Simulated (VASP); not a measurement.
A run of VASP 6.6.1:

Contents of INCAR:

```
PREC     = Accurate       # precision mode
ENCUT    = 520            # plane-wave cutoff, eV
EDIFF    = 1E-6           # SCF threshold, eV
ISMEAR   = -1             # smearing method
SIGMA    = 0.1            # smearing width, eV
LREAL    = F              # projectors in reciprocal space
LASPH    = T              # aspherical terms in the spheres
NELM     = 80             # most SCF steps
ALGO     = Normal         # electronic algorithm
ISIF     = 2              # what is computed and relaxed
LWAVE    = F              # write WAVECAR
LCHARG   = T              # write CHGCAR
GGA      = PS             # functional
LELF     = T              # ELF
LVHAR    = T            
NBANDS   = 16             # bands
```

KPOINTS

```
Automatic mesh
0
Gamma
  8 8 8
```

File POSCAR:

```
LiPb
1.0
    3.5220000000      0.0000000000      0.0000000000
    0.0000000000      3.5220000000      0.0000000000
    0.0000000000      0.0000000000      3.5220000000
Li Pb
1 1
Direct
    0.5000000000      0.5000000000      0.5000000000
    0.0000000000      0.0000000000      0.0000000000
```

Potentials or basis: VASP PAW PBE potentials, release 64 (Li_sv, Pb_d).

Command:

```console
$ cat potpaw_PBE.64/Li_sv/POTCAR potpaw_PBE.64/Pb_d/POTCAR > POTCAR
$ mpirun -np 1 vasp_std > vasp.out
```

Hardware: 1 thread of Intel Xeon 8259CL (shared host).

Q: Estimate the wall time of this run.

A: Wall time 38 s on 1 thread of Intel Xeon 8259CL (shared host), peak memory 0.17 GiB. Counts: scf iterations 11, k points 35.
